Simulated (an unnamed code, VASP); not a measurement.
# SnSe2: VASP beside the unnamed code, part 2 of 2

One calculation is typed for both programs; each brings its own data sets. How far apart do they land? The cell is taken from a series of runs on this material, whose earlier steps may have relaxed, scaled, displaced or heated it; both programs get it as it stands.

VASP 6.6.1 and the unnamed code.

So far: Set-up; VASP: zone-centre phonons, PBEsol with D3(BJ).

### Step 3. The unnamed code: zone-centre phonons, PBEsol with D3(BJ)

Level of this step: the unnamed code beside VASP: Kohn-Sham DFT, plane waves, PBEsol with D3(BJ) (unnamed code).

The unnamed code runs on its PAW soft_1 files.

The same cell, functional, mesh and smearing now go to the unnamed code, which takes its cutoff from its data sets.

File input.yaml:

```yaml
crystal:
  lattice:
    - [3.7876135391, 0.0, 0.0]
    - [-1.8938067695, 3.2801695446, 0.0]
    - [0.0, 0.0, 5.7157572464]
  atoms:
    - { symbol: Se, position: [0.3333333333, 0.6666666667, 0.2773955851] }
    - { symbol: Se, position: [0.6666666667, 0.3333333333, 0.7226044149] }
    - { symbol: Sn, position: [0.0, 0.0, 0.0] }
kpoints:
  mp_grid: { grid: [12, 12, 6] }
hamiltonian:
  xc: pbesol
  dispersion: d3bj
  pseudopotentials: { kind: paw, paw: { folder: soft_1 }, xc_functional: pbe }
scf:
  occupations: { method: gaussian, width: 0.02 }
output:
  eigenvalues: true
phonons:
  method: dfpt
```

Launch:

```bash
$ dft run input.yaml --threads 4 --pin off --max-ram 10240MiB --backend cpu --events-out ev --progress --plain --runs-dir out
```

Numbers of over 12 decimals in the logs are rounded to 6 here.

Output:

```text
Engine: dft, aarch64-unknown-linux-gnu
Pseudopotentials: kind: paw
Pseudopotential: Se, paw, valence charge 16, recommended cutoff 420 eV (normal), soft_1/Se.paw
Pseudopotential: Sn, paw, valence charge 14, recommended cutoff 420 eV (normal), soft_1/Sn.paw
Functional definition: PBEsol
  exchange = pbesol_x
  correlation = pbesol_c
Crystal: 3 atoms, lattice volume = 71.013 Å³
Basis set: ecut = 420 eV, 1399 PW (Γ), exchange–correlation on 54×54×80 points (8 copies of the dense FFT grid, shifted against one another)
Bands: 28, of which v1, the nominal top of the filled ones, is band 23 counted from 1 (22 counted from 0)
Symmetry: 12 space group operations
k-points: 242 of 864 (irreducible under 2 space group operations, time reversal used)
Non-local potential: Se, projectors of the file, l = 0: 2, l = 1: 2, l = 2: 3, l = 3: 1
Non-local potential: Sn, projectors of the file, l = 0: 2, l = 1: 2, l = 2: 2, l = 3: 1
PAW form: soft (Blöchl's): semilocal exchange-correlation on the pseudo side does not see the compensation charge
PAW frozen core: Se, regenerated for the run's functional, and the local potential with it (the file was generated under x = pbe(κ = 0.804, μ = 0.219515), c = pbe(β = 0.066725))
PAW frozen core: Sn, regenerated for the run's functional, and the local potential with it (the file was generated under x = pbe(κ = 0.804, μ = 0.219515), c = pbe(β = 0.066725))
PAW one-centre angular grid: Se, 590 points (default); XC on 64 Gauss nodes
PAW one-centre angular grid: Sn, 590 points (default); XC on 64 Gauss nodes
Initial density: superposition of atomic densities (chi_scale 0.1, normalization cell, long waves kept (reshape's long-wave potential 0.06 eV rms))
Initial wavefunctions: pseudopotential atomic-orbital guess
Functional: x = pbesol(κ = 0.804, μ = 0.123457), c = pbesol(β = 0.046)
SCF iter   1: F=—  HF=-16800.784637 eV  |F-HF|=—  |Δ(HF+E_count)|=         —  Δρ=3.34e-2  dr2=1.71e0  ethr=3.10e-3  ⟨swp⟩=7.1  Hψ=31152  notcnv=0
preconditioner: auto → LDOS  [insulator: Δε(μ)=0.090 eV  Ē_g=9.968 eV  σ=0.020 eV  W_gap=0.51  n_scr=22 (ndim 8)  ℏωp=17.6 eV  f_vac=0.010  D(μ)=1.10/eV (n_scr^D=2)  ε∞_Penn≈4.1  β→1.0]
SCF iter   2: F=—  HF=-16800.527057 eV  |F-HF|=—  |Δ(HF+E_count)|=   2.58e-1  Δρ=1.85e-2  dr2=7.34e-1  ethr=3.10e-3  ⟨swp⟩=4.0  Hψ=15377  notcnv=0  defer=236
preconditioner: auto → Resta (q_TF=auto, 2.538 Å⁻¹)  ε∞=3.0  [insulator: Δε(μ)=0.062 eV  Ē_g=15.978 eV  σ=0.020 eV  W_gap=0.97  n_scr=22 (ndim 8)  ℏωp=22.5 eV  f_vac=0.021  D(μ)=0.07/eV (n_scr^D=0)  ε∞_Penn≈3.0  β→0.5]
SCF iter   3: F=—  HF=-16800.334734 eV  |F-HF|=—  |Δ(HF+E_count)|=   1.92e-1  Δρ=4.56e-3  dr2=1.10e-2  ethr=1.60e-3  ⟨swp⟩=3.0  Hψ=9816  notcnv=0  defer=235
SCF iter   4: F=—  HF=-16800.334330 eV  |F-HF|=—  |Δ(HF+E_count)|=   4.04e-4  Δρ=8.99e-4  dr2=6.21e-4  ethr=2.39e-5  ⟨swp⟩=3.1  Hψ=13618  notcnv=0  defer=239
SCF iter   5: F=—  HF=-16800.334248 eV  |F-HF|=—  |Δ(HF+E_count)|=   8.21e-5  Δρ=3.31e-4  dr2=5.01e-5  ethr=1.35e-6  ⟨swp⟩=2.0  Hψ=9744  notcnv=0  defer=239
SCF iter   6: F=—  HF=-16800.334273 eV  |F-HF|=—  |Δ(HF+E_count)|=   2.49e-5  Δρ=6.60e-5  dr2=4.31e-6  ethr=1.09e-7  ⟨swp⟩=2.0  Hψ=12097  notcnv=0  defer=239
SCF iter   7: F=—  HF=-16800.334273 eV  |F-HF|=—  |Δ(HF+E_count)|=   9.47e-8  Δρ=2.67e-5  dr2=4.85e-7  ethr=9.36e-9  ⟨swp⟩=2.0  Hψ=12234  notcnv=0  defer=239
SCF iter   8: F=—  HF=-16800.334273 eV  |F-HF|=—  |Δ(HF+E_count)|=   4.35e-8  Δρ=1.04e-5  dr2=5.31e-8  ethr=1.05e-9  ⟨swp⟩=2.0  Hψ=12105  notcnv=0  defer=239
SCF iter   9: F=—  HF=-16800.334273 eV  |F-HF|=—  |Δ(HF+E_count)|=   8.56e-8  Δρ=1.70e-6  dr2=1.88e-9  ethr=1.15e-10  ⟨swp⟩=2.0  Hψ=8475  notcnv=0  defer=239
SCF iter  10: F=—  HF=-16800.334273 eV  |F-HF|=—  |Δ(HF+E_count)|=   2.72e-9  Δρ=2.67e-7  dr2=6.71e-11  ethr=4.09e-12  ⟨swp⟩=2.0  Hψ=8873  notcnv=0  defer=239
SCF iter  11: F=-16800.334273 eV  HF=-16800.334273 eV  |F-HF|=0.00e0  |Δ(HF+E_count)|=  1.42e-10  Δρ=6.24e-8  dr2=2.99e-12  ethr=1.00e-12  ⟨swp⟩=12.2  Hψ=36668  notcnv=0
SCF 1 converged in 11 iterations: F = -16800.334273 eV  dr2 = 2.99e-12
  greatest PAW one-centre occupation: 1.000 electrons in one spin orbital (limit 2), on the Se atom at site 1 (counted from 0), in its partial waves of l = 2
DFPT response loops at Γ: preconditioner auto → Kerker (q_TF=auto, 2.538 Å⁻¹) (partly filled bands, converged f_vac=0.022); β = 1.00, the filter's whole step (`scf.mixing.beta` (0.50) is not read by the response loops under this deck's `scf.mixing.preconditioner`; to damp them name `kerker` or `kerker_dos`, under which they read `scf.mixing.beta`, and type it under 1.00, their step now; both keys bind the ground state too); Broyden in place of MSR1
SCF converged after 11 iterations
Free energy (F): -16800.334273 eV
Harris-Foulkes:  -16800.334273 eV  (|F-HF|=0.00e0)
Internal energy: -16800.334117 eV  (E = F + TS)
E sigma→0 (E₀):  -16800.334195 eV
Entropy (-TS):   -0.000156 eV (-0.052 meV/atom)
Fermi energy:    9.469377 eV
--- Per-component energies (eV) ---
  E_band       = -820.232559
  E_kinetic    = 391.898320
  E_local      = -6150.369881  (includes V_loc(G=0)·N_el)
  E_nonlocal   = -558.200571
  E_hartree    = 3231.622976
  E_xc         = -294.221404
  E_vxc        = -261.718079  (∫ρ·V_xc dr)
  E_paw        = -8470.534030  (= ΣΔE_a)
  E_vpaw       = -705.087808  (= ΣTr[D̂ρ^β])
  E_aug_tail   = -0.000501  (compensation charges beyond the density's cutoff)
  E_ewald      = -4951.754670
  E_disp       = -1.076099  (pairwise vdW)
  E_core_change = 2.301743  (= ΣΔE_core)
  E_smearing   = -0.000156  (= −TS)
  E_closure    = 0.000000  (closes the sum)
  Σ components = -16800.334273   (vs F -16800.334273, Δ=0.00e0)
--- Band table (eV; the first three rows and the last of 242) ---
  k-point 0: bands = [... 19 lower, 8.4677, 8.5011, 8.5011, 9.2854, 9.9656, 12.1120, 13.7892, 13.7892, ... 1 higher]
  k-point 1: bands = [... 19 lower, 8.3203, 8.3203, 8.6870, 8.6870, 10.7273, 12.1379, 13.6261, 13.6261, ... 1 higher]
  k-point 2: bands = [... 19 lower, 8.2196, 8.2196, 8.8692, 8.8692, 11.4738, 12.1391, 13.3264, 13.3264, ... 1 higher]
  k-point 241: bands = [... 19 lower, 5.0117, 5.7340, 8.6138, 8.7023, 11.3274, 13.3887, 13.9666, 14.7910, ... 1 higher]
--- Phonons (Γ-DFPT): 4 representative perturbations + reference, on 242 of 864 k-points (Σ response iterations 12) ---
  k mesh reduced under 2 symmetry operations, with k and −k counted as one. Each operation leaves every solved perturbation unchanged. A smaller set is not used because it would not reduce the number of displacements times k-points to solve
  ASR residual: 5.126e-5 → 0.000e0 eV/Å²; symmetrization residual: 6.892e-6 eV/Å²
  pairwise dispersion correction: d3bj (s6 = 1.0, s8 = 2.9491, a1 = 0.4466, a2_bohr = 6.1742), with the weights of each atom's references fixed at the reference crystal's, and the forces and stress that the weights' published response gives there kept as a pressure on the atom's counted neighbours (hamiltonian.dispersion)
  ASR residual per site (eV/Å²): 2.89e-5 2.89e-5 5.13e-5
  Γ frequencies (cm⁻¹): 0.00 0.00 0.00 134.44 134.44 149.12 149.12 172.85 243.05
  non-analytic LO–TO correction: not included (Born effective charges unavailable; polar crystals: no LO–TO splitting at Γ)
```

Elapsed: 47 s, on 4 threads of Arm Neoverse V2, shared host; peak memory 1.7 GiB.

In the SCF lines HF is the Harris–Foulkes energy and dr2 the Hartree energy of the density residual, in eV; the loop may stop once dr2 is under the threshold and the program's other checks hold. Hψ counts applications of the Hamiltonian.

### Step 4. Differences

Known differences besides the potentials themselves: the data sets hold 46 valence electrons in the unnamed code (on its PAW soft_1 files) and 26 in VASP; the cutoff is 420 eV in the unnamed code and 500 eV in VASP; the unnamed code makes its cores anew for this functional, VASP keeps those of its PBE data sets; the unnamed code takes the dispersion share of the force constants at frozen C6 weights, VASP differentiates the full forces; VASP uses finite displacements, the unnamed code perturbation theory. Total energies have different zeros and are not compared.

The two programs side by side:

| quantity | unnamed code | VASP | difference |
| --- | --- | --- | --- |
| optical mode 1 to 2 (cm⁻¹) | 134.4 | 135.0 | -0.40 % |
| optical mode 3 to 4 (cm⁻¹) | 149.1 | 149.5 | -0.24 % |
| optical mode 5 (cm⁻¹) | 172.8 | 175.1 | -1.31 % |
| optical mode 6 (cm⁻¹) | 243.1 | 243.8 | -0.32 % |

Modes are paired by rising frequency, not by their patterns, so a pair may set unlike modes beside each other; they are those without the splitting of longitudinal modes.

### Step 5. What came out

| Item | Value |
| --- | --- |
| r.m.s. difference of the optical zone-centre modes, each program's sorted by frequency (zone-centre phonons, PBEsol with D3(BJ)) | 1.1 cm⁻¹ |
| difference in optical mode 5 (zone-centre phonons, PBEsol with D3(BJ)) | -1.3 % |

In words: The r.m.s. difference of the optical zone-centre modes, each program's sorted by frequency is 1.1 cm⁻¹ (zone-centre phonons, PBEsol with D3(BJ)). The data sets hold unlike numbers of valence electrons (46 in the unnamed code and 26 in VASP), so part of the differences may come from the potentials. Among the rows given in per cent, the largest difference of the zone-centre phonons, PBEsol with D3(BJ) pair is in optical mode 5, -1.3 %. Such differences can come from data sets, numerical settings and the points named under the comparisons, not from the functional's error against experiment.

[Lines on the potential files, build, host, timing and source positions are cut from VASP's logs without a mark.]

[Logs are printed without paths, hosts, clocks, repeated set-up lines and the standing remarks that a program may print on its own settings, such as how far it seeks lower states.]

[Hosts, paths, dates, database ids (printed as entryN), source tags and the programs' standing remarks are cut or masked in the printed files.]

[VASP runs that did not converge can be left out without a line of their own.]
